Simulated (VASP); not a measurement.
# AlOs (Pm-3m) in VASP: single point with PBEsol

Aim: the single point of AlOs with PBEsol.

Everything below comes from runs of VASP 6.6.1. Logs are shortened: lines on timing, memory, paths and dates and some standing lists are left out, and cuts for length are marked.

**1. The cell of the first run**

The structure is cubic, space group Pm-3m (No. 221). Conventional cell: a = 2.993 Å, b = 2.993 Å, c = 2.993 Å, α = 90.00°, β = 90.00°, γ = 90.00°. Within 3.4 Å of Al (site symmetry m-3m) lie 8 Os at 2.59 Å and 6 Al at 2.99 Å. Os (site symmetry m-3m) has 8 Al at 2.59 Å and 6 Os at 2.99 Å within 3.4 Å.

**2. Single point, PBEsol**

File INCAR:

```
  PREC = Accurate
  ENCUT = 600
  EDIFF = 1E-6
  ISMEAR = -1
  SIGMA = 0.05
  LREAL = F
  LASPH = T
  NELM = 120
  ALGO = Normal
  ISIF = 2
  LWAVE = F
  LCHARG = F
  GGA = PS
  NBANDS = 12
  GGA_COMPAT = F
```

File KPOINTS:

```
Automatic mesh
0
Gamma
  14 14 14
```

File POSCAR:

```
AlOs
1.0
    2.9927812610      0.0000000000      0.0000000000
    0.0000000000      2.9927812610      0.0000000000
    0.0000000000      0.0000000000      2.9927812610
Al Os
1 1
Direct
    0.0000000000      0.0000000000      0.0000000000
    0.5000000000      0.5000000000      0.5000000000
```

Potentials or basis: VASP PAW PBE potentials, release 64 (Al, Os).

Launch:

```bash
> cat potpaw_PBE.64/Al/POTCAR potpaw_PBE.64/Os/POTCAR > POTCAR
> mpirun -np 1 vasp_std > vasp.out
```

OUTCAR:

```text
PREC = Accurate
   ENCUT = 600
   EDIFF = 1E-6
   ISMEAR = -1
   LREAL = F
   LASPH = T
   NELM = 120
   ISIF = 2
   GGA = PS

 ion  position               nearest neighbor table
   1  0.000  0.000  0.000-   2 2.59   2 2.59   2 2.59   2 2.59   2 2.59   2 2.59   2 2.59   2 2.59

   2  0.500  0.500  0.500-   1 2.59   1 2.59   1 2.59   1 2.59   1 2.59   1 2.59   1 2.59   1 2.59

  LATTYP: Found a simple cubic cell.
 ALAT       =     2.9927812610

  Lattice vectors:

 A1 = (   2.9927812610,   0.0000000000,   0.0000000000)
 A2 = (   0.0000000000,   2.9927812610,   0.0000000000)
 A3 = (   0.0000000000,   0.0000000000,   2.9927812610)

Analysis of symmetry for initial positions (statically):
=====================================================================
 Subroutine PRICEL returns:
 Original cell was already a primitive cell.

 Routine SETGRP: Setting up the symmetry group for a
 simple cubic supercell.

 Subroutine GETGRP returns: Found 48 space group operations
 (whereof 48 operations were pure point group operations)
 out of a pool of 48 trial point group operations.

The static configuration has the point symmetry O_h .

Analysis of symmetry for dynamics (positions and initial velocities):
=====================================================================
 Subroutine PRICEL returns:
 Original cell was already a primitive cell.

 Routine SETGRP: Setting up the symmetry group for a
 simple cubic supercell.

 Subroutine GETGRP returns: Found 48 space group operations
 (whereof 48 operations were pure point group operations)
 out of a pool of 48 trial point group operations.

The dynamic configuration has the point symmetry O_h .

 Subroutine INISYM returns: Found 48 space group operations
 (whereof 48 operations are pure point group operations),
 and found     1 'primitive' translations

----------------------------------------------------------------------------------------

                                     Primitive cell

  volume of cell :      26.8056

  direct lattice vectors                    reciprocal lattice vectors
     2.992781261  0.000000000  0.000000000     0.334137350  0.000000000  0.000000000
     0.000000000  2.992781261  0.000000000     0.000000000  0.334137350  0.000000000
     0.000000000  0.000000000  2.992781261     0.000000000  0.000000000  0.334137350

  length of vectors
     2.992781261  2.992781261  2.992781261     0.334137350  0.334137350  0.334137350

  position of ions in fractional coordinates (direct lattice)
[... 83 lines left out ...]
   IBRION =     -1    ionic relax: 0-MD 1-quasi-New 2-CG
   NFREE  =      0    steps in history (QN), initial steepest desc. (CG)
   ISIF   =      2    stress and relaxation
   ISYM   =      2    0-nonsym 1-usesym 2-fastsym
   POTIM  = 0.5000    time-step for ionic-motion
   TEBEG  =    0.0;   TEEND  =   0.0 temperature during run
   PSTRESS=    0.0 pullay stress
   NELECT =      11.0000    total number of electrons
   NUPDOWN=      -1.0000    fix difference up-down
   EMIN   =  10.00;   EMAX   =-10.00  energy-range for DOS
   EFERMI =   0.00;   METHOD = LEGACY
   ISMEAR =    -1;   SIGMA  =   0.05  broadening in eV -4-tet -1-fermi 0-gaus
   EFERMI_NEDOS =   21; number of points for ismear=-14 and -15
   IALGO  =     38    algorithm
   IMIX   =      4    mixing-type and parameters
     AMIX     =   0.40;   BMIX     =  1.00
     AMIX_MAG =   1.60;   BMIX_MAG =  1.00
  volume/ion in A,a.u.               =      13.40        90.45
  Fermi-wavevector in a.u.,A,eV,Ry     =   1.216552  2.298950 20.136612  1.479999
  Thomas-Fermi vector in A             =   2.351902
   LORBIT       =      0    0 simple, 1 ext, 2 COOP (PROOUT), +10 PAW based schemes
   GGA     = PS    functional components
   LHFCALC =     F    Hartree Fock is set to
   AEXX    =    0.0000 exact exchange contribution
   IVDW    =     0    specifies the selected vdW correction
   LEPSILON=     F    determine dielectric tensor
   LRPA    =     F    only Hartree local field effects (RPA)
 non-spin polarized calculation
  energy-cutoff  :      600.00
  volume of cell :       26.81
 maximum number of plane-waves:       916
 NGX is ok and might be reduce to    24
   NGX = 11   NGY = 11   NGZ = 11

 number of electron      11.0000001 magnetization

 Free energy of the ion-electron system (eV)
  ---------------------------------------------------
  ext. energy  EPLUGINS =         0.00000000
  ---------------------------------------------------
  free energy    TOTEN  =       -17.08800509 eV

  energy without entropy =      -17.07779211  energy(sigma->0) =      -17.08289860

 E-fermi :   8.9390     XC(G=0): -12.7403

 val. band max:        8.9296040563   @ k =   0.0714   0.0714   0.0714
 cond. band min:       8.9763017403   @ k =   0.3571   0.1429   0.0714
 fundamental gap:      0.0466976840
 Fermi energy:         8.9390453764

 k-point     1 :       0.0000    0.0000    0.0000
  band No.  band energies     occupation
      1      -2.0171      2.00000
      2       4.7359      2.00000
      3       4.7359      2.00000
      4       9.3742      0.00033
      5       9.3742      0.00033
      6       9.3743      0.00033
      7      14.5948      0.00000
      8      14.5948      0.00000
      9      14.5948      0.00000
     10      20.5328      0.00000
     11      20.5328      0.00000
     12      22.2570      0.00000
[... 331 lines left out ...]
 k-point    24 :       0.3571    0.2143    0.0000
  band No.  band energies     occupation
      1       1.1083      2.00000
      2       4.2325      2.00000
      3       5.9068      2.00000
      4       6.9873      2.00000
      5       7.6052      2.00000
      6       8.6810      1.98859
      7      11.8331      0.00000
      8      15.0882      0.00000
      9      17.6980      0.00000
     10      19.7635      0.00000
     11      21.5897      0.00000
     12      23.0994      0.00000

 [... further k-points ...]
[... 5 lines left out ...]
  --------------------------------------------------------------------------------------
  -------------------------------------------------------------------------------------
  Total        0.0884497      0.0884497      0.0884497     -0.0000000      0.0000000     -0.0000000
  in kB        5.2866699      5.2866699      5.2866699     -0.0000000      0.0000000     -0.0000000
  external PRESSURE =       5.2866699 kB  Pullay stress =       0.0000000 kB

 VOLUME and BASIS-vectors are now :
 -----------------------------------------------------------------------------
  energy-cutoff  :      600.00
  volume of cell :       26.81
      direct lattice vectors                 reciprocal lattice vectors
     2.992781261  0.000000000  0.000000000     0.334137350  0.000000000  0.000000000
     0.000000000  2.992781261  0.000000000     0.000000000  0.334137350  0.000000000
     0.000000000  0.000000000  2.992781261     0.000000000  0.000000000  0.334137350

 POSITION                                       TOTAL-FORCE (eV/Angst)
 -----------------------------------------------------------------------------------
      0.00000      0.00000      0.00000         0.000000      0.000000      0.000000
      1.49639      1.49639      1.49639         0.000000      0.000000      0.000000
 -----------------------------------------------------------------------------------
    total drift:                                0.000000     -0.000000     -0.000000

  FREE ENERGIE OF THE ION-ELECTRON SYSTEM (eV)
  ---------------------------------------------------
  free  energy   TOTEN  =       -17.0880050911 eV

  energy  without entropy=      -17.0777921146  energy(sigma->0) =      -17.08289860
```

It took 28 s on 1 thread of Intel Xeon 8481C, shared host; peak memory 0.18 GiB.

Results:

```
Free energy            : -17.0880 eV
Pressure               : 0.5 GPa
Band gap on the k mesh : zero (an odd number of electrons rules out a gap without spin polarisation)
```

Caveat: the PAW data sets were made with another functional, which shifts forces and pressure a little; spin-orbit coupling is left out, which moves the levels of the heavy elements.

The gap in the log of VASP goes by the Fermi energy; the results here count the filled bands.